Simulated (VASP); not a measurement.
# Al14SiN16 (a cell with a defect) in VASP: a series of runs

The runs below take Al14SiN16 (a cell with a defect) through single point, with PBE, LDA, r2SCAN.

Everything below comes from runs of VASP 6.6.1. Logs are shortened: lines on timing, memory, paths and dates and some standing lists are left out, and cuts for length are marked.

## 1. The cell of the first run

The cell holds a defect, 31 atoms: a = 6.260 Å, b = 6.260 Å, c = 10.035 Å, α = 90.00°, β = 90.00°, γ = 120.00°.

## 2. Single point, PBE

File INCAR:

```
SYSTEM = Al14SiN16
PREC = Accurate
ENCUT = 520
EDIFF = 1E-6
ISMEAR = -1
SIGMA = 0.01
LREAL = Auto
LASPH = .True.
NELM = 120
ALGO = Normal
ISIF = 2
LWAVE = .False.
LCHARG = .True.
GGA = PE
LELF = .True.
LVHAR = .True.
NELECT = 128.0
NBANDS = 84
GGA_COMPAT = .False.
```

File KPOINTS:

```
Automatic mesh
0
Gamma
  1 1 1
  0.25 0.25 0.25
```

File POSCAR:

```
Al14SiN16
1.0
    6.2595139100      0.0000000600      0.0000000000
   -3.1297570100      5.4208980300      0.0000000000
    0.0000000000      0.0000000000     10.0348065900
Si N Al
1 16 14
Direct
    0.3195818302      0.3092581656      0.3248224040
    0.3406927819      0.1403496202      0.4466863372
    0.1585341853      0.3443267112      0.1914654740
    0.3285823106      0.1632476714      0.9373328639
    0.1660373852      0.3259413810      0.7102052178
    0.3515291398      0.6320581867      0.4183248538
    0.1505010918      0.8314107674      0.1845091864
    0.3309056877      0.6719434603      0.9430789637
    0.1711098128      0.8198848171      0.6845961542
    0.8173543547      0.1425717559      0.4334348610
    0.6414131417      0.3478242813      0.1985440359
    0.8239822842      0.1732308827      0.9453919131
    0.6689776439      0.3249887657      0.6893929582
    0.8397597290      0.6545242006      0.4396795255
    0.6699409338      0.8468777561      0.1835799209
    0.8264063238      0.6669057286      0.9362796299
    0.6678520197      0.8258810505      0.6901685586
    0.3290213994      0.1613134900      0.7417679587
    0.1646178317      0.3310635950      0.9951029858
    0.3368534488      0.7038545936      0.2382016015
    0.1762300224      0.8015594400      0.4913088215
    0.3311809510      0.6527010766      0.7501771890
    0.1611729714      0.8360321418      1.0025193719
    0.8104465222      0.1750152735      0.2538964730
    0.6781145361      0.3163710053      0.4999311103
    0.8390818064      0.1655483916      0.7493227630
    0.6514275451      0.3341846592      1.0081656193
    0.8378962968      0.6827464618      0.2490497428
    0.6768877498      0.8260677354      0.4960525104
    0.8345627669      0.6597078436      0.7462193649
    0.6658660191      0.8382314028      0.9972370579
```

Potentials or basis: VASP PAW PBE potentials, release 64 (Si, N, Al).

The run is started by

```console
$ cat potpaw_PBE.64/Si/POTCAR potpaw_PBE.64/N/POTCAR potpaw_PBE.64/Al/POTCAR > POTCAR
$ mpirun -np 1 vasp_std > vasp.out
```

OUTCAR:

```text
SYSTEM = Al14SiN16
   PREC = Accurate
   ENCUT = 520
   EDIFF = 1E-6
   ISMEAR = -1
   LREAL = Auto
   LASPH = .True.
   NELM = 120
   ISIF = 2
   GGA = PE
   NELECT = 128.0

 ion  position               nearest neighbor table
   1  0.320  0.309  0.325-   2 1.66   3 1.75   6 2.14  11 2.29  20 2.57  25 2.83  24 2.95  28 3.00

   2  0.341  0.140  0.447-   1 1.66  21 1.89  25 1.91
   3  0.159  0.344  0.191-   1 1.75  19 1.97  24 1.99  20 2.00
   4  0.329  0.163  0.937-  19 1.89  27 1.89  23 1.89  18 1.96
   5  0.166  0.326  0.710-  18 1.80  26 1.82  22 1.82
   6  0.352  0.632  0.418-  20 1.88  29 1.94  21 2.01   1 2.14
   7  0.151  0.831  0.185-  20 1.79  28 1.81  23 1.83
   8  0.331  0.672  0.943-  31 1.90  23 1.91  19 1.92  22 1.94
   9  0.171  0.820  0.685-  22 1.89  30 1.93  18 1.94  21 1.94
  10  0.817  0.143  0.433-  24 1.82  25 1.83  29 1.83
  11  0.641  0.348  0.199-  28 1.89  27 1.91  24 1.93   1 2.29
  12  0.824  0.173  0.945-  31 1.89  19 1.91  27 1.91  26 1.97
  13  0.669  0.325  0.689-  26 1.89  30 1.90  25 1.90  18 1.92
  14  0.840  0.655  0.440-  29 1.90  21 1.90  28 1.92  25 1.93
  15  0.670  0.847  0.184-  31 1.87  20 1.89  28 1.92  24 1.92
  16  0.826  0.667  0.936-  31 1.90  30 1.91  23 1.93  27 1.94
  17  0.668  0.826  0.690-  30 1.89  22 1.92  26 1.93  29 1.95
  18  0.329  0.161  0.742-   5 1.80  13 1.92   9 1.94   4 1.96  22 3.07  25 3.08  26 3.08  30 3.12
                            19 3.12  30 3.14  23 3.16  26 3.18  21 3.19  22 3.19  27 3.19
  19  0.165  0.331  0.995-   4 1.89  12 1.91   8 1.92   3 1.97  22 3.01  26 3.03  27 3.04  23 3.09
                            31 3.10  18 3.12  31 3.16  20 3.17  23 3.17  27 3.22  24 3.23
  20  0.337  0.704  0.238-   7 1.79   6 1.88  15 1.89   3 2.00   1 2.57  23 2.90  21 2.91  24 2.96
                            31 3.01  28 3.06  19 3.17  29 3.19  28 3.21  24 3.31
  21  0.176  0.802  0.491-   2 1.89  14 1.90   9 1.94   6 2.01  20 2.91  29 3.06  28 3.06  22 3.08
                            25 3.08  30 3.16  25 3.18  18 3.19  29 3.21
  22  0.331  0.653  0.750-   5 1.82   9 1.89  17 1.92   8 1.94  19 3.01  26 3.06  18 3.07  31 3.07
                            21 3.08  30 3.13  30 3.13  29 3.16  23 3.18  18 3.19  26 3.19
  23  0.161  0.836  0.003-   7 1.83   4 1.89   8 1.91  16 1.93  20 2.90  28 3.03  19 3.09  27 3.09
                            31 3.11  30 3.12  31 3.15  18 3.16  27 3.17  19 3.17  22 3.18
  24  0.810  0.175  0.254-  10 1.82  15 1.92  11 1.93   3 1.99  25 2.88   1 2.95  20 2.96  27 3.01
                            29 3.09  28 3.10  31 3.16  28 3.17  19 3.23  20 3.31
  25  0.678  0.316  0.500-  10 1.83  13 1.90   2 1.91  14 1.93   1 2.83  24 2.88  26 3.02  29 3.07
                            21 3.08  18 3.08  30 3.10  21 3.18  29 3.19  28 3.21
  26  0.839  0.166  0.749-   5 1.82  13 1.89  17 1.93  12 1.97  25 3.02  19 3.03  31 3.06  22 3.06
                            18 3.08  30 3.11  29 3.14  30 3.15  18 3.18  22 3.19  27 3.24
  27  0.651  0.334  0.008-   4 1.89  11 1.91  12 1.91  16 1.94  24 3.01  19 3.04  28 3.07  23 3.09
                            31 3.11  31 3.15  23 3.17  30 3.17  18 3.19  19 3.22  26 3.24
  28  0.838  0.683  0.249-   7 1.81  11 1.89  15 1.92  14 1.92  29 2.98   1 3.00  23 3.03  20 3.06
                            21 3.06  27 3.07  31 3.09  24 3.10  24 3.17  20 3.21  25 3.21
  29  0.677  0.826  0.496-  10 1.83  14 1.90   6 1.94  17 1.95  28 2.98  21 3.06  30 3.06  25 3.07
                            24 3.09  26 3.14  22 3.16  20 3.19  25 3.19  21 3.21
  30  0.835  0.660  0.746-  17 1.89  13 1.90  16 1.91   9 1.93  29 3.06  25 3.10  26 3.11  18 3.12
                            23 3.12  22 3.13  22 3.13  18 3.14  31 3.14  26 3.15  21 3.16  27 3.17
  31  0.666  0.838  0.997-  15 1.87  12 1.89   8 1.90  16 1.90  20 3.01  26 3.06  22 3.07  28 3.09
                            19 3.10  23 3.11  27 3.11  30 3.14  27 3.15  23 3.15  19 3.16  24 3.16

  LATTYP: Found a hexagonal cell.
 ALAT       =     6.2595139100
 C/A-ratio  =     1.6031287308

  Lattice vectors:

 A1 = (   6.2595139100,   0.0000000600,   0.0000000000)
 A2 = (  -3.1297570100,   5.4208980300,   0.0000000000)
 A3 = (   0.0000000000,   0.0000000000,  10.0348065900)

Analysis of symmetry for initial positions (statically):
=====================================================================
 Subroutine PRICEL returns:
 Original cell was already a primitive cell.

 Routine SETGRP: Setting up the symmetry group for a
 hexagonal supercell.

 Subroutine GETGRP returns: Found  1 space group operations
 (whereof  1 operations were pure point group operations)
 out of a pool of 24 trial point group operations.

The static configuration has the point symmetry C_1 .

Analysis of symmetry for dynamics (positions and initial velocities):
=====================================================================
 Subroutine PRICEL returns:
 Original cell was already a primitive cell.

 Routine SETGRP: Setting up the symmetry group for a
 hexagonal supercell.

 Subroutine GETGRP returns: Found  1 space group operations
 (whereof  1 operations were pure point group operations)
 out of a pool of 24 trial point group operations.
[... 102 lines left out ...]

  Length of vectors
     0.184471279  0.184471279  0.099653141

  Shift w.r.t. Gamma in fractional coordinates (k-lattice)
     0.250000000  0.250000000  0.250000000

 Subroutine IBZKPT returns following result:
 ===========================================

 Found      6 irreducible k-points:

 Following reciprocal coordinates:
            Coordinates               Weight
  0.250000  0.250000  0.250000      2.000000
 -0.250000  0.500000  0.250000      2.000000
  0.500000  0.250000  0.250000      2.000000
 -0.250000 -0.250000  0.250000      2.000000
  0.250000  0.500000  0.250000      2.000000
  0.500000 -0.250000  0.250000      2.000000
   k-points           NKPTS =      6   k-points in BZ     NKDIM =      6   number of bands    NBANDS=     84
   number of dos      NEDOS =    301   number of ions     NIONS =     31
   total plane-waves  NPLWV = 184320
   dimension x,y,z NGX =    48 NGY =   48 NGZ =   80
   dimension x,y,z NGXF=    96 NGYF=   96 NGZF=  160
   ions per type =               1  16  14
   NGX,Y,Z   is equivalent  to a cutoff of  12.75, 12.75, 13.25 a.u.
   NGXF,Y,Z  is equivalent  to a cutoff of  25.50, 25.50, 26.51 a.u.
 SYSTEM =  Al14SiN16
   PREC   = accura    normal or accurate (medium, high low for compatibility)
   ISTART =      0    job   : 0-new  1-cont  2-samecut
   ICHARG =      2    charge: 1-file 2-atom 10-const
   ISPIN  =      1    spin polarized calculation?
   LNONCOLLINEAR =      F non collinear calculations
   LSORBIT =      F    spin-orbit coupling
   LASPH  =      T    aspherical Exc in radial PAW
   ENCUT  =  520.0 eV  38.22 Ry    6.18 a.u.  11.64 11.64 18.66*2*pi/ulx,y,z
   NELM   =    120;   NELMIN=  2; NELMDL= -5     # of ELM steps
   EDIFF  = 0.1E-05   stopping-criterion for ELM
   LREAL  =      T    real-space projection
   EDIFFG = 0.1E-04   stopping-criterion for IOM
   NSW    =      0    number of steps for IOM
   IBRION =     -1    ionic relax: 0-MD 1-quasi-New 2-CG
   NFREE  =      0    steps in history (QN), initial steepest desc. (CG)
   ISIF   =      2    stress and relaxation
   ISYM   =      2    0-nonsym 1-usesym 2-fastsym
   POTIM  = 0.5000    time-step for ionic-motion
   TEBEG  =    0.0;   TEEND  =   0.0 temperature during run
   PSTRESS=    0.0 pullay stress
   NELECT =     128.0000    total number of electrons
   NUPDOWN=      -1.0000    fix difference up-down
   EMIN   =  10.00;   EMAX   =-10.00  energy-range for DOS
   EFERMI =   0.00;   METHOD = LEGACY
   ISMEAR =    -1;   SIGMA  =   0.01  broadening in eV -4-tet -1-fermi 0-gaus
   EFERMI_NEDOS =   21; number of points for ismear=-14 and -15
   IALGO  =     38    algorithm
   IMIX   =      4    mixing-type and parameters
     AMIX     =   0.40;   BMIX     =  1.00
     AMIX_MAG =   1.60;   BMIX_MAG =  1.00
  volume/ion in A,a.u.               =      10.98        74.12
  Fermi-wavevector in a.u.,A,eV,Ry     =   1.181511  2.232733 18.993310  1.395969
  Thomas-Fermi vector in A             =   2.317783
   LORBIT       =      0    0 simple, 1 ext, 2 COOP (PROOUT), +10 PAW based schemes
   GGA     = PE    functional components
   LHFCALC =     F    Hartree Fock is set to
   AEXX    =    0.0000 exact exchange contribution
   IVDW    =     0    specifies the selected vdW correction
   LEPSILON=     F    determine dielectric tensor
   LRPA    =     F    only Hartree local field effects (RPA)
 non-spin polarized calculation
  energy-cutoff  :      520.00
  volume of cell :      340.50
 maximum number of plane-waves:      9148
 NGX is ok and might be reduce to    48
   NGX = 23   NGY = 23   NGZ = 37

 number of electron     127.9999997 magnetization

 Free energy of the ion-electron system (eV)
  ---------------------------------------------------
  ext. energy  EPLUGINS =         0.00000000
  ---------------------------------------------------
  free energy    TOTEN  =      -215.02242907 eV

  energy without entropy =     -215.02242907  energy(sigma->0) =     -215.02242907

 E-fermi :   6.6692     XC(G=0): -10.7581

 val. band max:        6.4278156292   @ k =  -0.2500   0.5000   0.2500
 cond. band min:       9.2374194385   @ k =   0.2500   0.2500   0.2500
 fundamental gap:      2.8096038092
 Fermi energy:         6.6692213838

 k-point     1 :       0.2500    0.2500    0.2500
  band No.  band energies     occupation
      1      -9.3917      2.00000
      2      -8.9793      2.00000
      3      -8.5825      2.00000
      4      -8.4898      2.00000
      5      -8.2510      2.00000
      6      -8.1646      2.00000
[... 463 lines left out ...]
     75      12.4221      0.00000
     76      12.5349      0.00000
 [bands above 76 left out]

------------------------ aborting loop because EDIFF is reached ----------------------------------------

  FORCE on cell =-STRESS in cart. coord.  units (eV):
  Direction    XX          YY          ZZ          XY          YZ          ZX
  --------------------------------------------------------------------------------------
  -------------------------------------------------------------------------------------
  Total       12.0389946     14.1416549     21.0322324      4.1615356     -4.8203113      6.8741733
  in kB       56.6473954     66.5410978     98.9635120     19.5813822    -22.6811368     32.3452268
  external PRESSURE =      74.0506684 kB  Pullay stress =       0.0000000 kB

 VOLUME and BASIS-vectors are now :
 -----------------------------------------------------------------------------
  energy-cutoff  :      520.00
  volume of cell :      340.50
      direct lattice vectors                 reciprocal lattice vectors
     6.259513910  0.000000060  0.000000000     0.159756813  0.092235641  0.000000000
    -3.129757010  5.420898030  0.000000000    -0.000000002  0.184471279  0.000000000
     0.000000000  0.000000000 10.034806590     0.000000000  0.000000000  0.099653141

 POSITION                                       TOTAL-FORCE (eV/Angst)
 -----------------------------------------------------------------------------------
      1.03252      1.67646      3.25953        -0.085209     -0.108823     -0.052846
      1.69331      0.76082      4.48241         0.181272     -0.114737     -0.072432
     -0.08531      1.86656      1.92132        -0.127007      0.052623      0.092197
      1.54584      0.88495      9.40595         0.213401     -0.093343      0.100326
      0.01920      1.76690      7.12677        -0.230462      0.137423     -0.011631
      0.22221      3.42632      4.19781         0.231429     -0.032879      0.039454
[... 23 lines left out ...]
      3.15923      3.57621      7.48817         0.149161     -0.094551     -0.003481
      1.54454      4.54397     10.00708        -0.110501      0.071275      0.028605
 -----------------------------------------------------------------------------------
    total drift:                                0.006915     -0.000137      0.003159

  FREE ENERGIE OF THE ION-ELECTRON SYSTEM (eV)
  ---------------------------------------------------
  free  energy   TOTEN  =      -215.0224290677 eV

  energy  without entropy=     -215.0224290677  energy(sigma->0) =     -215.02242907
```

It took 7.5 min on 1 thread of Intel Xeon Platinum 8259CL at 2.50GHz (Skylake/Cascade Lake), shared host; peak memory 0.48 GiB.

Results:

```
Free energy   : -215.0224 eV
Largest force : 0.270 eV/Å
```

Forces in eV/Å, atoms in the order of the input:
```
Si  -0.085 -0.109 -0.053
N    0.181 -0.115 -0.072
N   -0.127  0.053  0.092
N    0.213 -0.093  0.100
N   -0.230  0.137 -0.012
N    0.231 -0.033  0.039
N   -0.074  0.073 -0.057
N    0.185 -0.106 -0.065
N   -0.145  0.087  0.050
N    0.057  0.058  0.057
N   -0.141  0.227  0.045
N    0.143 -0.110 -0.057
N   -0.191  0.112  0.061
N    0.095 -0.141 -0.087
N   -0.170  0.041 -0.028
N    0.171 -0.085  0.040
N   -0.183  0.097 -0.147
Al   0.144 -0.079  0.017
Al  -0.116  0.058  0.002
Al   0.066 -0.039  0.023
Al  -0.095  0.088 -0.004
Al   0.095 -0.081 -0.008
Al  -0.120  0.077 -0.006
Al   0.118 -0.059  0.022
Al  -0.043  0.047  0.000
Al   0.137 -0.051 -0.005
Al  -0.116  0.051 -0.053
Al   0.066 -0.090  0.048
Al  -0.104  0.009  0.033
Al   0.149 -0.095 -0.003
Al  -0.111  0.071  0.029
```

Caveat: the k points lie up to 1.16 Å⁻¹ apart; the cell carries a net charge on a neutralising background, which shifts energy and pressure; the cell is charged against a uniform background, so pressure and absolute levels hang on convention.

(Part 1 of 2 ends here.)
